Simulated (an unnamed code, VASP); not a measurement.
# Cross-check of AlAs between VASP and the unnamed code

Aim: how closely do two programs agree when they are given the same cell, functional and k mesh? The cell is taken from a series of runs on this material, whose earlier steps may have relaxed, scaled, displaced or heated it; both programs get it as it stands.

Method: plane waves, with VASP 6.6.1 beside it; PBE, in the unnamed code.

## 1. Starting point

Symmetry: R3m, No. 160, trigonal system. The conventional cell has a = 3.969 Å, b = 3.969 Å, c = 10.022 Å, α = 90.00°, β = 90.00°, γ = 120.00°. Nearest to Al lie 4 As at 2.45 to 2.48 Å. As has 4 Al at 2.45 to 2.48 Å nearest. Farther neighbours are not listed.

As a file:

```xyz
2
Lattice="0.0576 2.8643 2.8643 2.8643 0.0576 2.8643 2.8643 2.8643 0.0576" Properties=species:S:1:pos:R:3 pbc="T T T"
Al    5.7776    5.7776    5.7776
As    4.3481    4.3481    4.3481
```

## 2. VASP: zone-centre phonons, PBE

Second derivatives magnify differences that forces hide, and they need a tight electronic threshold.

Lines of VASP's logs that name or quote its potential files are left out.

Input file INCAR:

```
SYSTEM = AlAs
PREC = Accurate
ENCUT = 500
EDIFF = 1E-08
NELM = 120
ISMEAR = 0
SIGMA = 0.01
LREAL = .FALSE.
ALGO = Normal
GGA = PE
NBANDS = 10
LORBIT = 11
LWAVE = .FALSE.
LCHARG = .FALSE.
ISIF = 2
IBRION = 8
LEPSILON = .TRUE.
LASPH = .TRUE.
GGA_COMPAT = .FALSE.
EFERMI = MIDGAP
KPAR = 2
```

Input file POSCAR:

```
AlAs
1.0
    0.0575528166      2.8642917118      2.8642917118
    2.8642917118      0.0575528166      2.8642917118
    2.8642917118      2.8642917118      0.0575528166
Al As
1 1
Direct
    0.9985229208      0.9985229208      0.9985229208
    0.7514770792      0.7514770792      0.7514770792
```

Input file KPOINTS:

```
Automatic mesh
0
Gamma
12 12 12
0 0 0
```

The projector-augmented-wave data sets are Al and As (PBE family, release 64).

On the command line:

```sh
> mpirun -np 2 vasp_std
```

Numbers of over 12 decimals in the logs are rounded to 6 here.

The program printed:

```text
[banner, memory and clock lines left out]
running    2 mpi-ranks, on    1 nodes
 distrk:  each k-point on    1 cores,    2 groups
 distr:  one band on    1 cores,    1 groups

 POSCAR found type information on POSCAR AlAs
 POSCAR found :  2 types and       2 ions
 LDA part: xc-table for (Slater+PW92), standard interpolation
 POSCAR, INCAR and KPOINTS ok, starting setup
 FFT: planning ... GRIDC
 FFT: planning ... GRID_SOFT
 FFT: planning ... GRID
 WAVECAR not read
 entering main loop
       N       E                     dE             d eps       ncg     rms          rms(c)
DAV:   1     0.138583222147E+02    0.13858E+02   -0.29501E+03  3788   0.580E+02
DAV:   2    -0.870148179718E+01   -0.22560E+02   -0.21440E+02  4912   0.885E+01
DAV:   3    -0.958638642040E+01   -0.88490E+00   -0.88343E+00  4736   0.184E+01
DAV:   4    -0.959274478839E+01   -0.63584E-02   -0.63578E-02  4464   0.184E+00
DAV:   5    -0.959285044529E+01   -0.10566E-03   -0.10566E-03  4570   0.229E-01    0.321E+00
DAV:   6    -0.940207069019E+01    0.19078E+00   -0.35169E-01  4040   0.231E+00    0.186E+00
DAV:   7    -0.936861506776E+01    0.33456E-01   -0.17274E-01  4464   0.176E+00    0.676E-01
DAV:   8    -0.936915116000E+01   -0.53609E-03   -0.11474E-02  4026   0.541E-01    0.106E-01
DAV:   9    -0.936928204585E+01   -0.13089E-03   -0.41127E-04  4518   0.128E-01    0.615E-02
DAV:  10    -0.936941189324E+01   -0.12985E-03   -0.18989E-04  4190   0.798E-02    0.767E-03
DAV:  11    -0.936941399623E+01   -0.21030E-05   -0.20602E-05  4696   0.203E-02    0.706E-03
DAV:  12    -0.936941394495E+01    0.51276E-07   -0.17300E-06  4164   0.744E-03    0.208E-03
DAV:  13    -0.936941408530E+01   -0.14034E-06   -0.26570E-07  4350   0.268E-03    0.152E-03
DAV:  14    -0.936941410878E+01   -0.23482E-07   -0.18601E-08  4210   0.783E-04    0.538E-04
DAV:  15    -0.936941411070E+01   -0.19262E-08   -0.14783E-09  2130   0.237E-04
   1 F= -.93694141E+01 E0= -.93694141E+01  d E =0.000000E+00
 Linear response reoptimize wavefunctions to high precision
DAV:   1    -0.936941411513E+01   -0.44264E-08   -0.30380E-10  3230   0.112E-04
DAV:   2    -0.936941411515E+01   -0.16769E-10   -0.22436E-11  2024   0.339E-05
 Linear response G [H, r] |phi>, progress :
  Direction:   1
       N       E                     dE             d eps       ncg     rms
RMM:   1    -0.413881432918E+02   -0.41388E+02    0.62769E+01  9660   0.444E+01
RMM:   2    -0.331985624676E+02    0.81896E+01   -0.33684E+00  6226   0.112E+01
RMM:   3    -0.332094708169E+02   -0.10908E-01   -0.59034E-02  6354   0.156E+00
RMM:   4    -0.332103876107E+02   -0.91679E-03   -0.84003E-04  6740   0.267E-01
RMM:   5    -0.332104707276E+02   -0.83117E-04   -0.50763E-05  6669   0.547E-02
RMM:   6    -0.332104725979E+02   -0.18704E-05    0.26150E-06  6927   0.127E-02
RMM:   7    -0.332104733535E+02   -0.75555E-06   -0.20306E-06  6909   0.314E-03
RMM:   8    -0.332104734278E+02   -0.74349E-07   -0.51940E-06  7168   0.897E-04
RMM:   9    -0.332104734107E+02    0.17143E-07   -0.19370E-06  6717   0.336E-04
RMM:  10    -0.332104733375E+02    0.73190E-07    0.88787E-08  5161   0.194E-04
RMM:  11    -0.332104733840E+02   -0.46531E-07   -0.18097E-06  3904   0.166E-04
RMM:  12    -0.332104733729E+02    0.11145E-07    0.20386E-06  3159   0.163E-04
RMM:  13    -0.332104733722E+02    0.72663E-09    0.17769E-06  2530   0.163E-04
RMM:  14    -0.332104733745E+02   -0.23486E-08   -0.69738E-08  2262   0.162E-04
 Linear response G [H, r] |phi>, progress :
  Direction:   2
       N       E                     dE             d eps       ncg     rms
RMM:   1    -0.466520837811E+02   -0.46652E+02   -0.17191E+01  9755   0.433E+01
RMM:   2    -0.377249037942E+02    0.89272E+01   -0.28764E+00  6227   0.108E+01
RMM:   3    -0.377477355770E+02   -0.22832E-01   -0.43563E-02  6412   0.149E+00
RMM:   4    -0.377488765088E+02   -0.11409E-02   -0.48115E-04  6839   0.256E-01
RMM:   5    -0.377489756536E+02   -0.99145E-04   -0.37272E-05  6728   0.527E-02
RMM:   6    -0.377489777395E+02   -0.20859E-05    0.54814E-06  7009   0.119E-02
RMM:   7    -0.377489788202E+02   -0.10806E-05   -0.20058E-06  6950   0.290E-03
RMM:   8    -0.377489788907E+02   -0.70499E-07   -0.63007E-06  7299   0.817E-04
RMM:   9    -0.377489789507E+02   -0.60089E-07   -0.67293E-06  6814   0.312E-04
RMM:  10    -0.377489788433E+02    0.10745E-06   -0.39251E-06  5081   0.187E-04
RMM:  11    -0.377489788176E+02    0.25659E-07   -0.78344E-07  3849   0.165E-04
RMM:  12    -0.377489788175E+02    0.17427E-09   -0.27201E-06  3239   0.162E-04
RMM:  13    -0.377489788039E+02    0.13598E-07    0.19606E-07  2547   0.162E-04
RMM:  14    -0.377489788095E+02   -0.56097E-08   -0.85040E-07  2269   0.161E-04
 Linear response G [H, r] |phi>, progress :
  Direction:   3
       N       E                     dE             d eps       ncg     rms
RMM:   1    -0.288164077404E+02   -0.28816E+02    0.16009E+02  9517   0.425E+01
RMM:   2    -0.257030715390E+02    0.31133E+01   -0.29013E+00  6255   0.102E+01
[...]
RMM:  10    -0.257150338524E+02    0.19308E-07    0.77102E-07  5507   0.194E-04
RMM:  11    -0.257150338451E+02    0.73000E-08    0.66940E-07  4164   0.163E-04
RMM:  12    -0.257150338419E+02    0.31990E-08   -0.14287E-06  3292   0.160E-04
RMM:  13    -0.257150338415E+02    0.38899E-09   -0.15573E-06  2573   0.160E-04
[...]
RMM:   5    -0.116996842973E+01   -0.23573E-01   -0.13572E-03 15751   0.233E-01    0.257E-02
RMM:   6    -0.117071840592E+01   -0.74998E-03   -0.47499E-05 16499   0.357E-02    0.155E-02
RMM:   7    -0.117186315494E+01   -0.11447E-02   -0.21633E-05 15713   0.270E-02    0.163E-03
RMM:   8    -0.117193451877E+01   -0.71364E-04   -0.12581E-06 16909   0.429E-03    0.643E-04
RMM:   9    -0.117192895855E+01    0.55602E-05   -0.10472E-07 16440   0.153E-03    0.231E-04
RMM:  10    -0.117193310200E+01   -0.41435E-05   -0.36734E-09 16712   0.595E-04    0.315E-05
RMM:  11    -0.117192966014E+01    0.34419E-05   -0.81586E-09 15568   0.972E-05    0.158E-05
RMM:  12    -0.117193025876E+01   -0.59862E-06   -0.26000E-08  9862   0.422E-05    0.378E-06
 change of polarisation eV/A/(eV/A) component  1 :     2.118     0.418    -0.372
 dielectric tensor                  component  1 :     9.409     1.660    -1.479
 Linear response to external field, progress :
  Direction:   2
       N       E                     dE             d eps       ncg     rms          rms(c)
RMM:   1    -0.110298951151E+01   -0.11030E+01   -0.46118E+00 21994   0.320E+00
RMM:   2    -0.112924393468E+01   -0.26254E-01   -0.11826E-02 15588   0.568E-01    0.145E+00
RMM:   3    -0.109143771675E+01    0.37806E-01   -0.33549E-02 15650   0.843E-01    0.824E-01
RMM:   4    -0.114639761670E+01   -0.54960E-01   -0.36721E-02 15693   0.941E-01    0.168E-01
RMM:   5    -0.116997100230E+01   -0.23573E-01   -0.13570E-03 15748   0.233E-01    0.257E-02
RMM:   6    -0.117071874167E+01   -0.74774E-03   -0.47232E-05 16500   0.357E-02    0.155E-02
RMM:   7    -0.117186400578E+01   -0.11453E-02   -0.21551E-05 15720   0.271E-02    0.163E-03
RMM:   8    -0.117193476695E+01   -0.70761E-04   -0.12866E-06 16910   0.427E-03    0.643E-04
RMM:   9    -0.117192919208E+01    0.55749E-05   -0.90691E-08 16472   0.153E-03    0.231E-04
RMM:  10    -0.117193334155E+01   -0.41495E-05    0.51522E-08 16689   0.594E-04    0.316E-05
RMM:  11    -0.117192990605E+01    0.34355E-05    0.14626E-07 15567   0.972E-05    0.158E-05
RMM:  12    -0.117193051389E+01   -0.60784E-06    0.70528E-08  9855   0.423E-05    0.380E-06
 change of polarisation eV/A/(eV/A) component  2 :     0.242     2.118    -0.197
 dielectric tensor                  component  2 :     0.962     9.409    -0.782
 Linear response to external field, progress :
  Direction:   3
       N       E                     dE             d eps       ncg     rms          rms(c)
RMM:   1    -0.110374848335E+01   -0.11037E+01   -0.46194E+00 21951   0.320E+00
RMM:   2    -0.112924061833E+01   -0.25492E-01   -0.11824E-02 15583   0.567E-01    0.145E+00
RMM:   3    -0.109143636388E+01    0.37804E-01   -0.33559E-02 15638   0.843E-01    0.824E-01
RMM:   4    -0.114639531925E+01   -0.54959E-01   -0.36730E-02 15682   0.941E-01    0.168E-01
RMM:   5    -0.116996931875E+01   -0.23574E-01   -0.13573E-03 15738   0.233E-01    0.257E-02
RMM:   6    -0.117071822146E+01   -0.74890E-03   -0.47950E-05 16496   0.356E-02    0.155E-02
RMM:   7    -0.117186315901E+01   -0.11449E-02   -0.21552E-05 15704   0.270E-02    0.163E-03
RMM:   8    -0.117193447453E+01   -0.71316E-04   -0.12939E-06 16930   0.428E-03    0.643E-04
RMM:   9    -0.117192892586E+01    0.55487E-05   -0.11642E-07 16438   0.153E-03    0.231E-04
RMM:  10    -0.117193305822E+01   -0.41324E-05   -0.51795E-08 16712   0.595E-04    0.315E-05
RMM:  11    -0.117192962284E+01    0.34354E-05   -0.95627E-08 15512   0.973E-05    0.158E-05
RMM:  12    -0.117193022064E+01   -0.59781E-06   -0.10370E-07  9858   0.423E-05    0.377E-06
 change of polarisation eV/A/(eV/A) component  3 :     0.417    -0.371     2.118
 dielectric tensor                  component  3 :     1.655    -1.474     9.409
 Linear response DOF=           2
 Linear response progress:
  Degree of freedom:   1/  2
       N       E                     dE             d eps       ncg     rms          rms(c)
RMM:   1    -0.710615439459E-02   -0.71062E-02    0.94377E-04 23304   0.544E-01
RMM:   2    -0.596535435520E-02    0.11408E-02   -0.47148E-04 14759   0.139E-01    0.467E-02
RMM:   3    -0.590634333199E-02    0.59011E-04   -0.19931E-05 15668   0.313E-02    0.294E-02
RMM:   4    -0.585701440025E-02    0.49329E-04   -0.97108E-06 14967   0.306E-02    0.239E-03
RMM:   5    -0.584676855935E-02    0.10246E-04    0.65935E-07 16160   0.416E-03    0.985E-04
RMM:   6    -0.584129854065E-02    0.54700E-05    0.29957E-07 15813   0.168E-03    0.366E-04
RMM:   7    -0.584067356581E-02    0.62497E-06   -0.12508E-09 16179   0.507E-04    0.124E-04
RMM:   8    -0.584051152482E-02    0.16204E-06    0.50104E-10 16166   0.174E-04    0.321E-05
RMM:   9    -0.584050096828E-02    0.10557E-07    0.21252E-10 16543   0.521E-05    0.809E-06
RMM:  10    -0.584048860542E-02    0.12363E-07   -0.42984E-10 16746   0.166E-05    0.206E-06
RMM:  11    -0.584049228499E-02   -0.36796E-08    0.37187E-10 17428   0.644E-06    0.114E-06
 first order change of Fermi-energy  -0.75763E+00
 force on displaced ion       1 direction 1 :  -9.384   0.106   0.106
 Born effective charge ion    1 direction 1 :   2.124   0.037   0.037
 Linear response progress:
  Degree of freedom:   2/  2
       N       E                     dE             d eps       ncg     rms          rms(c)
RMM:   1    -0.447251040816E-01   -0.44725E-01    0.86698E-02 21935   0.116E+00
RMM:   2    -0.448462321023E-01   -0.12113E-03   -0.80879E-04 15200   0.194E-01    0.854E-02
RMM:   3    -0.450640209864E-01   -0.21779E-03   -0.48922E-05 15735   0.413E-02    0.496E-02
RMM:   4    -0.455358930231E-01   -0.47187E-03   -0.44887E-05 15434   0.390E-02    0.641E-03
RMM:   5    -0.455356953465E-01    0.19768E-06   -0.73009E-07 16170   0.792E-03    0.227E-03
RMM:   6    -0.455286641626E-01    0.70312E-05   -0.13575E-08 16707   0.110E-03    0.133E-03
RMM:   7    -0.455252474132E-01    0.34167E-05    0.63470E-08 16017   0.843E-04    0.147E-04
RMM:   8    -0.455251346028E-01    0.11281E-06    0.23081E-09 16756   0.201E-04    0.471E-05
RMM:   9    -0.455251573861E-01   -0.22783E-07   -0.16902E-08 16589   0.656E-05    0.248E-05
RMM:  10    -0.455252448767E-01   -0.87491E-07   -0.40447E-09 16936   0.302E-05    0.415E-06
RMM:  11    -0.455252521633E-01   -0.72866E-08   -0.66150E-09 17525   0.106E-05    0.230E-06
 first order change of Fermi-energy   0.75798E+00
 force on displaced ion       2 direction 1 :  -9.384   0.106   0.106
 Born effective charge ion    2 direction 1 :  -2.129  -0.037  -0.037
 Born effective charges drift removed
 Linear response finished
```

Hardware: 2 MPI ranks of Intel Xeon Platinum 8488C (Sapphire Rapids), shared host.

From OUTCAR (step 2):

```text
ion  position               nearest neighbor table
   1  0.999  0.999  0.999-   2 2.45   2 2.45   2 2.45   2 2.48
   2  0.751  0.751  0.751-   1 2.45   1 2.45   1 2.45   1 2.48

  LATTYP: Found a trigonal (rhomboedric) cell.
 ALAT       =     4.0511290213
 COS(alpha) =     0.5199882413

 Subroutine GETGRP returns: Found  6 space group operations
 (whereof  6 operations were pure point group operations)

The static configuration has the point symmetry C_3v.

 Found    189 irreducible k-points:

   k-points           NKPTS =    189   k-points in BZ     NKDIM =    189   number of bands    NBANDS=     10

   dimension x,y,z NGX =    30 NGY =   30 NGZ =   30
   dimension x,y,z NGXF=    60 NGYF=   60 NGZF=   60

   ENCUT  =  500.0 eV  36.75 Ry    6.06 a.u.   7.39  7.39  7.39*2*pi/ulx,y,z

   NELECT =       8.0000    total number of electrons

 k-points in reciprocal lattice and weights: Automatic mesh
   0.00000000  0.00000000  0.00000000       0.001
   0.08333333  0.00000000  0.00000000       0.003
   0.16666667  0.00000000  0.00000000       0.003
   0.25000000 -0.00000000 -0.00000000       0.003
   0.33333333  0.00000000  0.00000000       0.003
   0.41666667  0.00000000 -0.00000000       0.003
   0.50000000 -0.00000000 -0.00000000       0.002
   0.08333333  0.08333333  0.00000000       0.003
   0.16666667  0.08333333  0.00000000       0.007
[...]
-0.41666667  0.50000000  0.41666667       0.003
   0.50000000  0.50000000  0.50000000       0.001

 average (electrostatic) potential at core
       1 -76.2321       2 -49.6152

  Total        0.6727593      0.6727593      0.6727593     -0.3100452     -0.3100452     -0.3100452
  in kB       23.6470838     23.6470838     23.6470838    -10.8979018    -10.8979018    -10.8979018
  external PRESSURE =      23.6470838 kB  Pullay stress =       0.0000000 kB

  energy-cutoff  :      500.00
  volume of cell :       45.58
      direct lattice vectors                 reciprocal lattice vectors
     0.057552817  2.864291712  2.864291712    -0.179914611  0.176370757  0.176370757
     2.864291712  0.057552817  2.864291712     0.176370757 -0.179914611  0.176370757
     2.864291712  2.864291712  0.057552817     0.176370757  0.176370757 -0.179914611

 POSITION                                       TOTAL-FORCE (eV/Angst)
 -----------------------------------------------------------------------------------
      5.77759      5.77759      5.77759        -0.001263     -0.001263     -0.001263
      4.34815      4.34815      4.34815         0.001263      0.001263      0.001263
 -----------------------------------------------------------------------------------
    total drift:                                0.000018      0.000018      0.000018

 MACROSCOPIC STATIC DIELECTRIC TENSOR (including local field effects in DFT)
 ------------------------------------------------------
           9.408554     0.090438     0.090438
           0.090438     9.408554     0.090438
           0.090438     0.090438     9.408554
 ------------------------------------------------------

 PIEZOELECTRIC TENSOR (including local field effects)  for field in x, y, z        (C/m^2)
          XX          YY          ZZ          XY          YZ          ZX
  --------------------------------------------------------------------------------
  x    -0.02234     0.02692     0.02692     0.00879     0.66411     0.00879
  y     0.02692    -0.02234     0.02692     0.00879     0.00879     0.66411
  z     0.02692     0.02692    -0.02234     0.66411     0.00879     0.00879

 BORN EFFECTIVE CHARGES (including local field effects) (in |e|, cummulative output)
 ---------------------------------------------------------------------------------
 ion    1
    1     2.12634     0.03731     0.03731
    2     0.03731     2.12634     0.03731
    3     0.03731     0.03731     2.12634
 ion    2
    1    -2.12634    -0.03731    -0.03731
    2    -0.03731    -2.12634    -0.03731
    3    -0.03731    -0.03731    -2.12634

 Eigenvectors and eigenvalues of the dynamical matrix
 ----------------------------------------------------

   1 f  =   10.812858 THz    67.939193 2PiTHz  360.678132 cm-1    44.718369 meV
             X         Y         Z           dx          dy          dz
      5.777590  5.777590  5.777590    -0.621360    0.031326    0.590035
      4.348149  4.348149  4.348149     0.372896   -0.018799   -0.354097

   2 f  =   10.812858 THz    67.939193 2PiTHz  360.678132 cm-1    44.718369 meV
             X         Y         Z           dx          dy          dz
      5.777590  5.777590  5.777590    -0.322571    0.699399   -0.376828
      4.348149  4.348149  4.348149     0.193584   -0.419729    0.226145

   3 f  =   10.630003 THz    66.790278 2PiTHz  354.578731 cm-1    43.962140 meV
             X         Y         Z           dx          dy          dz
      5.777590  5.777590  5.777590    -0.495048   -0.495048   -0.495048
      4.348149  4.348149  4.348149     0.297087    0.297087    0.297087

   4 f/i=    0.000134 THz     0.000841 2PiTHz    0.004466 cm-1     0.000554 meV
             X         Y         Z           dx          dy          dz
      5.777590  5.777590  5.777590    -0.297087   -0.297087   -0.297087
      4.348149  4.348149  4.348149    -0.495048   -0.495048   -0.495048

   5 f/i=    0.000218 THz     0.001368 2PiTHz    0.007263 cm-1     0.000901 meV
             X         Y         Z           dx          dy          dz
      5.777590  5.777590  5.777590     0.285100   -0.409820    0.124719
      4.348149  4.348149  4.348149     0.475065   -0.682887    0.207821

   6 f/i=    0.000218 THz     0.001368 2PiTHz    0.007263 cm-1     0.000901 meV
             X         Y         Z           dx          dy          dz
      5.777590  5.777590  5.777590     0.308616    0.092596   -0.401212
      4.348149  4.348149  4.348149     0.514250    0.154293   -0.668544

 MACROSCOPIC STATIC DIELECTRIC TENSOR IONIC CONTRIBUTION
 ------------------------------------------------------
           1.915955     0.090409     0.090409
           0.090409     1.915955     0.090409
           0.090409     0.090409     1.915955
 ------------------------------------------------------

 ELASTIC MODULI CONTR FROM IONIC RELAXATION (kBar)
 Direction    XX          YY          ZZ          XY          YZ          ZX
 --------------------------------------------------------------------------------
 XX          -2.6697     -2.1874     -2.1874      8.5316     20.0851      8.9459
 YY          -2.1874     -2.6697     -2.1874      8.9459      8.5316     20.0851
 ZZ          -2.1874     -2.1874     -2.6697     20.0851      8.9459      8.5316
 XY           8.5316      8.9459     20.0851   -244.9088     22.3083     22.3083
 YZ          20.0851      8.5316      8.9459     22.3083   -244.9088     22.3083
 ZX           8.9459     20.0851      8.5316     22.3083     22.3083   -244.9088
 --------------------------------------------------------------------------------

 PIEZOELECTRIC TENSOR IONIC CONTR  for field in x, y, z        (C/m^2)
          XX          YY          ZZ          XY          YZ          ZX
  --------------------------------------------------------------------------------
  x     0.05673     0.02881     0.02881     0.02769    -0.64118     0.00370
  y     0.02881     0.05673     0.02881     0.00370     0.02769    -0.64118
  z     0.02881     0.02881     0.05673    -0.64118     0.00370     0.02769
```

Energies printed during the response cycles are not total energies of the cell. The dielectric response converges more slowly with the mesh than energies do, so tensor and charges may still move on a finer one.

(Part 1 of 2 ends here.)

[Lines on the potential files, build, host, timing and source positions are cut from VASP's logs without a mark.]

[Logs are printed without paths, hosts, clocks, repeated set-up lines and the standing remarks that a program may print on its own settings, such as how far it seeks lower states.]

[Hosts, paths, dates, database ids (printed as entryN), source tags and the programs' standing remarks are cut or masked in the printed files.]

[VASP runs that did not converge can be left out without a line of their own.]
